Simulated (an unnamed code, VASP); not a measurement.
# PtSe2 (Sudovikovite): VASP beside the unnamed code, part 2 of 2

Aim: how closely do two programs agree when they are given the same cell, functional and k mesh? The cell is taken from a series of runs on this material, whose earlier steps may have relaxed, scaled, displaced or heated it; both programs get it as it stands.

VASP 6.6.1 and the unnamed code.

So far: Set-up; VASP: zone-centre phonons, PBE with D3(BJ).

## (3) the unnamed code: zone-centre phonons, PBE with D3(BJ)

Level of this step: the unnamed code beside VASP: Kohn-Sham DFT, plane waves, PBE with D3(BJ) (unnamed code).

The unnamed code runs on its PAW soft_1 files.

The same cell, functional, mesh and smearing now go to the unnamed code, which takes its cutoff from its data sets.

Contents of input.yaml:

```yaml
crystal:
  lattice:
    - [3.7718652767, 0.0, 0.0]
    - [-1.8859326384, 3.2665311493, 0.0]
    - [0.0, 0.0, 4.8183505498]
  atoms:
    - { symbol: Se, position: [0.3333333333, 0.6666666667, 0.2656428091] }
    - { symbol: Se, position: [0.6666666667, 0.3333333333, 0.7343571909] }
    - { symbol: Pt, position: [0.0, 0.0, 0.0] }
kpoints:
  mp_grid: { grid: [15, 15, 10] }
hamiltonian:
  xc: pbe
  dispersion: d3bj
  pseudopotentials: { kind: paw, paw: { folder: soft_1 } }
scf:
  occupations: { method: methfessel_paxton, width: 0.2 }
output:
  eigenvalues: true
phonons:
  method: dfpt
```

Launch:

```sh
$ dft run input.yaml --threads 4 --pin off --max-ram 10240MiB --backend cpu --events-out ev --progress --plain --runs-dir out
```

Numbers of over 12 decimals in the logs are rounded to 6 here.

The log of the run:

```text
Engine: dft, x86_64-unknown-linux-gnu
Pseudopotentials: kind: paw
Pseudopotential: Se, paw, valence charge 16, recommended cutoff 420 eV (normal), soft_1/Se.paw
Pseudopotential: Pt, paw, valence charge 18, recommended cutoff 420 eV (normal), soft_1/Pt.paw
Functional definition: PBE
  parameter kappa = 0.804
  parameter beta = 0.066725
  exchange = pbe_x(kappa = kappa, mu = beta*pi^2/3)
  correlation = pbe_c(beta = beta)
Crystal: 3 atoms, lattice volume = 59.366 Å³
Basis set: ecut = 420 eV, 1169 PW (Γ), exchange–correlation on 54×54×72 points (8 copies of the dense FFT grid, shifted against one another)
Bands: 30, of which v1, the nominal top of the filled ones, is band 25 counted from 1 (24 counted from 0)
Symmetry: 12 space group operations
k-points: 608 of 2250 (irreducible under 2 space group operations, time reversal used)
Non-local potential: Se, projectors of the file, l = 0: 2, l = 1: 2, l = 2: 3, l = 3: 1
Non-local potential: Pt, projectors of the file, l = 0: 3, l = 1: 2, l = 2: 2, l = 3: 1
PAW form: soft (Blöchl's): semilocal exchange-correlation on the pseudo side does not see the compensation charge
PAW one-centre angular grid: Se, 590 points (default); XC on 64 Gauss nodes
PAW one-centre angular grid: Pt, 590 points (default); XC on 64 Gauss nodes
Initial density: superposition of atomic densities (chi_scale 0.1, normalization cell, long waves kept (reshape's long-wave potential 0.01 eV rms))
Initial wavefunctions: pseudopotential atomic-orbital guess
Functional: x = pbe(κ = 0.804, μ = 0.219515), c = pbe(β = 0.066725)
SCF iter   1: F=—  HF=-23465.587782 eV  |F-HF|=—  |Δ(HF+E_count)|=         —  Δρ=4.85e-2  dr2=6.83e-1  ethr=3.10e-3  ⟨swp⟩=5.0  Hψ=66017  notcnv=0
preconditioner: auto → Kerker (q_TF=auto, 2.651 Å⁻¹)  [metal: Δε(μ)=0.017 eV  Ē_g=10.045 eV  σ=0.200 eV  W_gap=0.07  n_scr=22 (ndim 8)  ℏωp=22.6 eV  f_vac=0.008  D(μ)=0.64/eV (n_scr^D=2)]
SCF iter   2: F=—  HF=-23465.486780 eV  |F-HF|=—  |Δ(HF+E_count)|=   1.01e-1  S|Δr|=    0.00e0  Δρ=2.49e-2  dr2=2.17e-1  ethr=1.37e-3  ⟨swp⟩=2.0  Hψ=25675  notcnv=0  defer=197
SCF iter   3: F=—  HF=-23465.451241 eV  |F-HF|=—  |Δ(HF+E_count)|=   3.55e-2  S|Δr|=    0.00e0  Δρ=8.36e-3  dr2=3.57e-2  ethr=4.35e-4  ⟨swp⟩=2.0  Hψ=20374  notcnv=0  defer=197
SCF iter   4: F=—  HF=-23465.445945 eV  |F-HF|=—  |Δ(HF+E_count)|=   5.30e-3  S|Δr|=    0.00e0  Δρ=1.56e-3  dr2=3.59e-3  ethr=7.15e-5  ⟨swp⟩=3.0  Hψ=35385  notcnv=0  defer=197
SCF iter   5: F=—  HF=-23465.445824 eV  |F-HF|=—  |Δ(HF+E_count)|=   1.22e-4  S|Δr|=    0.00e0  Δρ=8.17e-4  dr2=8.38e-4  ethr=7.18e-6  ⟨swp⟩=2.0  Hψ=30805  notcnv=0  defer=197
SCF iter   6: F=—  HF=-23465.445635 eV  |F-HF|=—  |Δ(HF+E_count)|=   1.89e-4  S|Δr|=    0.00e0  Δρ=3.01e-4  dr2=9.65e-5  ethr=1.68e-6  ⟨swp⟩=2.0  Hψ=30827  notcnv=0  defer=197
SCF iter   7: F=—  HF=-23465.445656 eV  |F-HF|=—  |Δ(HF+E_count)|=   2.16e-5  S|Δr|=    0.00e0  Δρ=7.45e-5  dr2=4.61e-6  ethr=1.93e-7  ⟨swp⟩=2.0  Hψ=24799  notcnv=0  defer=197
SCF iter   8: F=—  HF=-23465.445667 eV  |F-HF|=—  |Δ(HF+E_count)|=   1.02e-5  S|Δr|=    0.00e0  Δρ=3.31e-5  dr2=1.03e-6  ethr=9.23e-9  ⟨swp⟩=2.0  Hψ=30996  notcnv=0  defer=197
SCF iter   9: F=—  HF=-23465.445667 eV  |F-HF|=—  |Δ(HF+E_count)|=   4.33e-7  S|Δr|=    0.00e0  Δρ=1.26e-5  dr2=1.18e-7  ethr=2.06e-9  ⟨swp⟩=2.0  Hψ=24590  notcnv=0  defer=197
SCF iter  10: F=—  HF=-23465.445667 eV  |F-HF|=—  |Δ(HF+E_count)|=   4.89e-8  S|Δr|=    0.00e0  Δρ=5.01e-6  dr2=1.35e-8  ethr=2.35e-10  ⟨swp⟩=2.0  Hψ=23758  notcnv=0  defer=197
SCF iter  11: F=—  HF=-23465.445667 eV  |F-HF|=—  |Δ(HF+E_count)|=   1.03e-8  S|Δr|=    0.00e0  Δρ=1.32e-6  dr2=7.22e-10  ethr=2.70e-11  ⟨swp⟩=2.0  Hψ=25102  notcnv=0  defer=197
SCF iter  12: F=—  HF=-23465.445667 eV  |F-HF|=—  |Δ(HF+E_count)|=  8.33e-10  S|Δr|=    0.00e0  Δρ=5.97e-7  dr2=1.26e-10  ethr=1.44e-12  ⟨swp⟩=2.0  Hψ=25454  notcnv=0  defer=197
SCF iter  13: F=-23465.445667 eV  HF=-23465.445667 eV  |F-HF|=1.46e-11  |Δ(HF+E_count)|=  1.09e-10  S|Δr|=    0.00e0  Δρ=1.32e-7  dr2=9.06e-12  ethr=1.00e-12  ⟨swp⟩=6.3  Hψ=93703  notcnv=0
SCF 1 converged in 13 iterations: F = -23465.445667 eV  dr2 = 9.06e-12
  greatest PAW one-centre occupation: 1.000 electrons in one spin orbital (limit 2), on the Pt atom at site 2 (counted from 0), in its partial waves of l = 0
DFPT response loops at Γ: preconditioner auto → Kerker (q_TF=auto, 2.651 Å⁻¹) (partly filled bands, converged f_vac=0.021); β = 1.00, the filter's whole step (`scf.mixing.beta` (0.50) is not read by the response loops under this deck's `scf.mixing.preconditioner`; to damp them name `kerker` or `kerker_dos`, under which they read `scf.mixing.beta`, and type it under 1.00, their step now; both keys bind the ground state too); Broyden in place of MSR1
SCF converged after 13 iterations
Stability not checked: this state was not tested for a lower state beside it, because cold or Methfessel-Paxton smearing, or corrected tetrahedra, fill the levels in a way that the test cannot read (fill_not_monotonic; see scf.lower_state_search)
Free energy (F): -23465.445667 eV
Harris-Foulkes:  -23465.445667 eV  (|F-HF|=1.46e-11)
Internal energy: -23465.446611 eV  (E = F + TS)
E sigma→0 (E₀):  -23465.445903 eV
Entropy (-TS):   0.000944 eV (0.315 meV/atom)
Fermi energy:    13.318008 eV
--- Per-component energies (eV) ---
  E_band       = -953.323415
  E_kinetic    = 817.937203
  E_local      = -6880.946402  (includes V_loc(G=0)·N_el)
  E_nonlocal   = -503.945219
  E_hartree    = 3380.993888
  E_xc         = -403.085197
  E_vxc        = -452.996349  (∫ρ·V_xc dr)
  E_paw        = -13744.676922  (= ΣΔE_a)
  E_vpaw       = -695.360835  (= ΣTr[D̂ρ^β])
  E_aug_tail   = 0.000371  (compensation charges beyond the density's cutoff)
  E_ewald      = -6130.252815
  E_disp       = -1.471517  (pairwise vdW)
  E_smearing   = 0.000944  (= −TS)
  E_closure    = -0.000000  (closes the sum)
  Σ components = -23465.445667   (vs F -23465.445667, Δ=0.00e0)
--- Band table (eV; the first three rows and the last of 608) ---
  k-point 0: bands = [... 21 lower, 10.8536, 12.3168, 12.3168, 14.1074, 14.3901, 14.3901, 16.6853, 17.4327, ... 1 higher]
  k-point 1: bands = [... 21 lower, 10.8483, 12.2293, 12.2293, 13.7954, 14.5177, 14.5177, 16.7855, 17.7397, ... 1 higher]
  k-point 2: bands = [... 21 lower, 10.8249, 12.0285, 12.0285, 13.0999, 14.8330, 14.8330, 17.0969, 18.3952, ... 1 higher]
  k-point 607: bands = [... 21 lower, 10.0587, 10.2960, 10.7775, 12.1298, 14.0968, 14.4584, 17.8554, 20.3514, ... 1 higher]
--- Phonons (Γ-DFPT): 4 representative perturbations + reference, on 608 of 2250 k-points (Σ response iterations 12) ---
  k mesh reduced under 2 symmetry operations, with k and −k counted as one. Each operation leaves every solved perturbation unchanged. A smaller set is not used because it would not reduce the number of displacements times k-points to solve
  ASR residual: 4.000e-5 → 0.000e0 eV/Å²; symmetrization residual: 1.707e-5 eV/Å²
  pairwise dispersion correction: d3bj (s6 = 1.0, s8 = 0.7875, a1 = 0.4289, a2_bohr = 4.4407), with the weights of each atom's references fixed at the reference crystal's, and the forces and stress that the weights' published response gives there kept as a pressure on the atom's counted neighbours (hamiltonian.dispersion)
  ASR residual per site (eV/Å²): 4.00e-5 4.00e-5 9.11e-6
  Γ frequencies (cm⁻¹): 0.00 0.00 0.00 160.50 160.50 203.44 211.73 211.73 216.54
  non-analytic LO–TO correction: not included (Born effective charges unavailable; polar crystals: no LO–TO splitting at Γ)
```

Elapsed: 6.5 min, on 4 threads of Intel Xeon at 2.50GHz (Skylake/Cascade Lake), shared host; peak memory 3.2 GiB.

The column dr2 measures how far the density is from self-consistency, as an energy; F and HF (Harris–Foulkes) agree once it is small.

## (4) Side by side

Known differences besides the potentials themselves: the data sets hold 50 valence electrons in the unnamed code (on its PAW soft_1 files) and 22 in VASP; the cutoff is 420 eV in the unnamed code and 500 eV in VASP; the unnamed code takes the dispersion share of the force constants at frozen C6 weights, VASP differentiates the full forces; VASP uses finite displacements, the unnamed code perturbation theory. Total energies have different zeros and are not compared.

The two programs side by side:

| quantity | unnamed code | VASP | difference |
| --- | --- | --- | --- |
| optical mode 1 to 2 (cm⁻¹) | 160.5 | 160.4 | +0.04 % |
| optical mode 3 (cm⁻¹) | 203.4 | 203.4 | +0.00 % |
| optical mode 4 to 5 (cm⁻¹) | 211.7 | 212.3 | -0.25 % |
| optical mode 6 (cm⁻¹) | 216.5 | 216.8 | -0.14 % |

Modes are paired by rising frequency, not by their patterns, so a pair may set unlike modes beside each other; they are those without the splitting of longitudinal modes.

## (5) What came out

```
r.m.s. difference of the optical zone-centre modes, each program's sorted by frequency (zone-centre phonons, PBE with D3(BJ)) : 0.33 cm⁻¹
```

In words: The r.m.s. difference of the optical zone-centre modes, each program's sorted by frequency is 0.33 cm⁻¹ (zone-centre phonons, PBE with D3(BJ)). The data sets hold unlike numbers of valence electrons (50 in the unnamed code and 22 in VASP), so part of the differences may come from the potentials. How closely two codes agree says nothing of how well the functional describes the real material.

[Lines on the potential files, build, host, timing and source positions are cut from VASP's logs without a mark.]

[Logs are printed without paths, hosts, clocks, repeated set-up lines and the standing remarks that a program may print on its own settings, such as how far it seeks lower states.]

[Hosts, paths, dates, database ids (printed as entryN), source tags and the programs' standing remarks are cut or masked in the printed files.]

[VASP runs that did not converge can be left out without a line of their own.]
